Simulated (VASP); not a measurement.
# Ca3Hg (Pm-3m) in VASP: single point with PBEsol

Aim: the single point of Ca3Hg with PBEsol.

Everything below comes from runs of VASP 6.6.1. Logs are shortened: lines on timing, memory, paths and dates and some standing lists are left out, and cuts for length are marked.

## Step 1: The cell of the first run

It takes space group Pm-3m (No. 221, cubic). Conventional cell: a = 5.199 Å, b = 5.199 Å, c = 5.199 Å, α = 90.00°, β = 90.00°, γ = 90.00°. Ca (site symmetry 4/mmm) has 8 Ca at 3.68 Å and 4 Hg at 3.68 Å as nearest neighbours. Hg (site symmetry m-3m) has 12 Ca at 3.68 Å as nearest neighbours.

The cell comes from a database or a generator and needn't be the stable form of this composition.

## Step 2: Single point, PBEsol (Cd replaced by Hg, lengths x 0.989, strained and moved within the space group)

INCAR

```
PREC = Accurate
ENCUT = 520
EDIFF = 1E-7
ISMEAR = 0
SIGMA = 0.1
LREAL = F
LASPH = T
NELM = 100
ALGO = Normal
ISIF = 2
LWAVE = F
LCHARG = T
GGA = PS
LELF = T
LVHAR = T
NBANDS = 29
```

KPOINTS

```
regular mesh
0
Gamma
  4 4 4
```

POSCAR

```
Ca3Hg
1.0
    5.1985420421      0.0000000000      0.0000000000
    0.0000000000      5.1985420421      0.0000000000
    0.0000000000      0.0000000000      5.1985420421
Ca Hg
3 1
Direct
    0.0000000000      0.5000000000      0.5000000000
    0.5000000000      0.0000000000      0.5000000000
    0.5000000000      0.5000000000      0.0000000000
    0.0000000000      0.0000000000      0.0000000000
```

Potentials or basis: VASP PAW PBE potentials, release 64 (Ca_sv, Hg).

On the command line:

```
cat potpaw_PBE.64/Ca_sv/POTCAR potpaw_PBE.64/Hg/POTCAR > POTCAR
mpirun -np 1 vasp_std > vasp.out
```

OUTCAR:

```text
PREC = Accurate
   ENCUT = 520
   EDIFF = 1E-7
   ISMEAR = 0
   LREAL = F
   LASPH = T
   NELM = 100
   ISIF = 2
   GGA = PS

 ion  position               nearest neighbor table
   1  0.000  0.500  0.500-
   2  0.500  0.000  0.500-
   3  0.500  0.500  0.000-
   4  0.000  0.000  0.000-

  LATTYP: Found a simple cubic cell.
 ALAT       =     5.1985420421

  Lattice vectors:

 A1 = (   5.1985420421,   0.0000000000,   0.0000000000)
 A2 = (   0.0000000000,   5.1985420421,   0.0000000000)
 A3 = (   0.0000000000,   0.0000000000,   5.1985420421)

Analysis of symmetry for initial positions (statically):
=====================================================================
 Subroutine PRICEL returns:
 Original cell was already a primitive cell.

 Routine SETGRP: Setting up the symmetry group for a
 simple cubic supercell.

 Subroutine GETGRP returns: Found 48 space group operations
 (whereof 48 operations were pure point group operations)
 out of a pool of 48 trial point group operations.

The static configuration has the point symmetry O_h .

Analysis of symmetry for dynamics (positions and initial velocities):
=====================================================================
 Subroutine PRICEL returns:
 Original cell was already a primitive cell.

 Routine SETGRP: Setting up the symmetry group for a
 simple cubic supercell.

 Subroutine GETGRP returns: Found 48 space group operations
 (whereof 48 operations were pure point group operations)
 out of a pool of 48 trial point group operations.

The dynamic configuration has the point symmetry O_h .

 Subroutine INISYM returns: Found 48 space group operations
 (whereof 48 operations are pure point group operations),
 and found     1 'primitive' translations

----------------------------------------------------------------------------------------

                                     Primitive cell

  volume of cell :     140.4898

  direct lattice vectors                    reciprocal lattice vectors
     5.198542042  0.000000000  0.000000000     0.192361626  0.000000000  0.000000000
[... 70 lines left out ...]
   LNONCOLLINEAR =      F non collinear calculations
   LSORBIT =      F    spin-orbit coupling
   LASPH  =      T    aspherical Exc in radial PAW
   ENCUT  =  520.0 eV  38.22 Ry    6.18 a.u.   9.67  9.67  9.67*2*pi/ulx,y,z
   NELM   =    100;   NELMIN=  2; NELMDL= -5     # of ELM steps
   EDIFF  = 0.1E-06   stopping-criterion for ELM
   LREAL  =      F    real-space projection
   EDIFFG = 0.1E-05   stopping-criterion for IOM
   NSW    =      0    number of steps for IOM
   IBRION =     -1    ionic relax: 0-MD 1-quasi-New 2-CG
   NFREE  =      0    steps in history (QN), initial steepest desc. (CG)
   ISIF   =      2    stress and relaxation
   ISYM   =      2    0-nonsym 1-usesym 2-fastsym
   POTIM  = 0.5000    time-step for ionic-motion
   TEBEG  =    0.0;   TEEND  =   0.0 temperature during run
   PSTRESS=    0.0 pullay stress
   NELECT =      42.0000    total number of electrons
   NUPDOWN=      -1.0000    fix difference up-down
   EMIN   =  10.00;   EMAX   =-10.00  energy-range for DOS
   EFERMI =   0.00;   METHOD = LEGACY
   ISMEAR =     0;   SIGMA  =   0.10  broadening in eV -4-tet -1-fermi 0-gaus
   EFERMI_NEDOS =   21; number of points for ismear=-14 and -15
   IALGO  =     38    algorithm
   IMIX   =      4    mixing-type and parameters
     AMIX     =   0.40;   BMIX     =  1.00
     AMIX_MAG =   1.60;   BMIX_MAG =  1.00
  volume/ion in A,a.u.               =      35.12       237.02
  Fermi-wavevector in a.u.,A,eV,Ry     =   1.094653  2.068594 16.303380  1.198265
  Thomas-Fermi vector in A             =   2.230962
   LORBIT       =      0    0 simple, 1 ext, 2 COOP (PROOUT), +10 PAW based schemes
   GGA     = PS    functional components
   LHFCALC =     F    Hartree Fock is set to
   AEXX    =    0.0000 exact exchange contribution
   IVDW    =     0    specifies the selected vdW correction
   LEPSILON=     F    determine dielectric tensor
   LRPA    =     F    only Hartree local field effects (RPA)
 non-spin polarized calculation
 Gauss-broadening in eV      SIGMA  =   0.10
  energy-cutoff  :      520.00
  volume of cell :      140.49
 maximum number of plane-waves:      3840
 NGX is ok and might be reduce to    40
   NGX = 19   NGY = 19   NGZ = 19

 number of electron      42.0000010 magnetization

 Free energy of the ion-electron system (eV)
  ---------------------------------------------------
  ext. energy  EPLUGINS =         0.00000000
  ---------------------------------------------------
  free energy    TOTEN  =        -7.82012361 eV

  energy without entropy =       -7.79904310  energy(sigma->0) =       -7.80958336

 E-fermi :   2.2271     XC(G=0):  -8.5755

 val. band max:        2.1975998651   @ k =   0.5000   0.5000   0.2500
 cond. band min:       2.2694061600   @ k =   0.2500   0.2500   0.0000
 fundamental gap:      0.0718062949
 Fermi energy:         2.2271352377

 k-point     1 :       0.0000    0.0000    0.0000
  band No.  band energies     occupation
      1     -39.5459      2.00000
      2     -39.5147      2.00000
      3     -39.5147      2.00000
      4     -20.6908      2.00000
      5     -20.6908      2.00000
      6     -20.6908      2.00000
[... 309 lines left out ...]
     28       4.5441      0.00000
     29       5.2832      0.00000

------------------------ aborting loop because EDIFF is reached ----------------------------------------

  FORCE on cell =-STRESS in cart. coord.  units (eV):
  Direction    XX          YY          ZZ          XY          YZ          ZX
  --------------------------------------------------------------------------------------
  -------------------------------------------------------------------------------------
  Total       -2.1593462     -2.1593462     -2.1593462      0.0000000     -0.0000000      0.0000000
  in kB      -24.6256769    -24.6256769    -24.6256769      0.0000000     -0.0000000      0.0000000
  external PRESSURE =     -24.6256769 kB  Pullay stress =       0.0000000 kB

 VOLUME and BASIS-vectors are now :
 -----------------------------------------------------------------------------
  energy-cutoff  :      520.00
  volume of cell :      140.49
      direct lattice vectors                 reciprocal lattice vectors
     5.198542042  0.000000000  0.000000000     0.192361626  0.000000000  0.000000000
     0.000000000  5.198542042  0.000000000     0.000000000  0.192361626  0.000000000
     0.000000000  0.000000000  5.198542042     0.000000000  0.000000000  0.192361626

 POSITION                                       TOTAL-FORCE (eV/Angst)
 -----------------------------------------------------------------------------------
      0.00000      2.59927      2.59927         0.000000      0.000000      0.000000
      2.59927      0.00000      2.59927         0.000000      0.000000      0.000000
      2.59927      2.59927      0.00000         0.000000      0.000000      0.000000
      0.00000      0.00000      0.00000         0.000000      0.000000      0.000000
 -----------------------------------------------------------------------------------
    total drift:                                0.000000      0.000000     -0.000000

  FREE ENERGIE OF THE ION-ELECTRON SYSTEM (eV)
  ---------------------------------------------------
  free  energy   TOTEN  =        -7.8201236122 eV

  energy  without entropy=       -7.7990430989  energy(sigma->0) =       -7.80958336
```

OSZICAR:

```text
N       E                     dE             d eps       ncg     rms          rms(c)
DAV:   1     0.396632933526E+03    0.39663E+03   -0.20848E+04   580   0.135E+03
DAV:   2     0.154825162903E+02   -0.38115E+03   -0.37462E+03   595   0.399E+02
DAV:   3    -0.661060797126E+01   -0.22093E+02   -0.21775E+02   960   0.764E+01
DAV:   4    -0.811176104815E+01   -0.15012E+01   -0.14960E+01   891   0.169E+01
DAV:   5    -0.818205443557E+01   -0.70293E-01   -0.70260E-01   851   0.327E+00    0.504E+00
DAV:   6    -0.783024687260E+01    0.35181E+00   -0.15136E+00   675   0.577E+00    0.310E+00
DAV:   7    -0.782542426459E+01    0.48226E-02   -0.82879E-02   864   0.154E+00    0.166E+00
DAV:   8    -0.782011189725E+01    0.53124E-02   -0.20059E-02   737   0.119E+00    0.144E-01
DAV:   9    -0.782007787503E+01    0.34022E-04   -0.21633E-03   880   0.227E-01    0.620E-02
DAV:  10    -0.782011111663E+01   -0.33242E-04   -0.12665E-04   806   0.630E-02    0.274E-02
DAV:  11    -0.782012306406E+01   -0.11947E-04   -0.37455E-05   760   0.342E-02    0.601E-03
DAV:  12    -0.782012387752E+01   -0.81346E-06   -0.15828E-06   824   0.695E-03    0.139E-03
DAV:  13    -0.782012366321E+01    0.21431E-06   -0.14986E-07   507   0.222E-03    0.526E-04
DAV:  14    -0.782012361223E+01    0.50981E-07   -0.18335E-08   440   0.711E-04
   1 F= -.78201236E+01 E0= -.78095834E+01  d E =-.210805E-01
```

It took 45 s on 1 thread of AMD EPYC 7R43 (Zen 3), shared host; peak memory 0.21 GiB.

What came out:

- Free energy: -7.8201 eV
- Pressure: -2.5 GPa
- Band gap on the k mesh: none (metal or under the smearing width)

Caveat: the PAW data sets were made with another functional, which shifts forces and pressure a little. The run has no spin-orbit coupling, so splittings on Hg are missing.
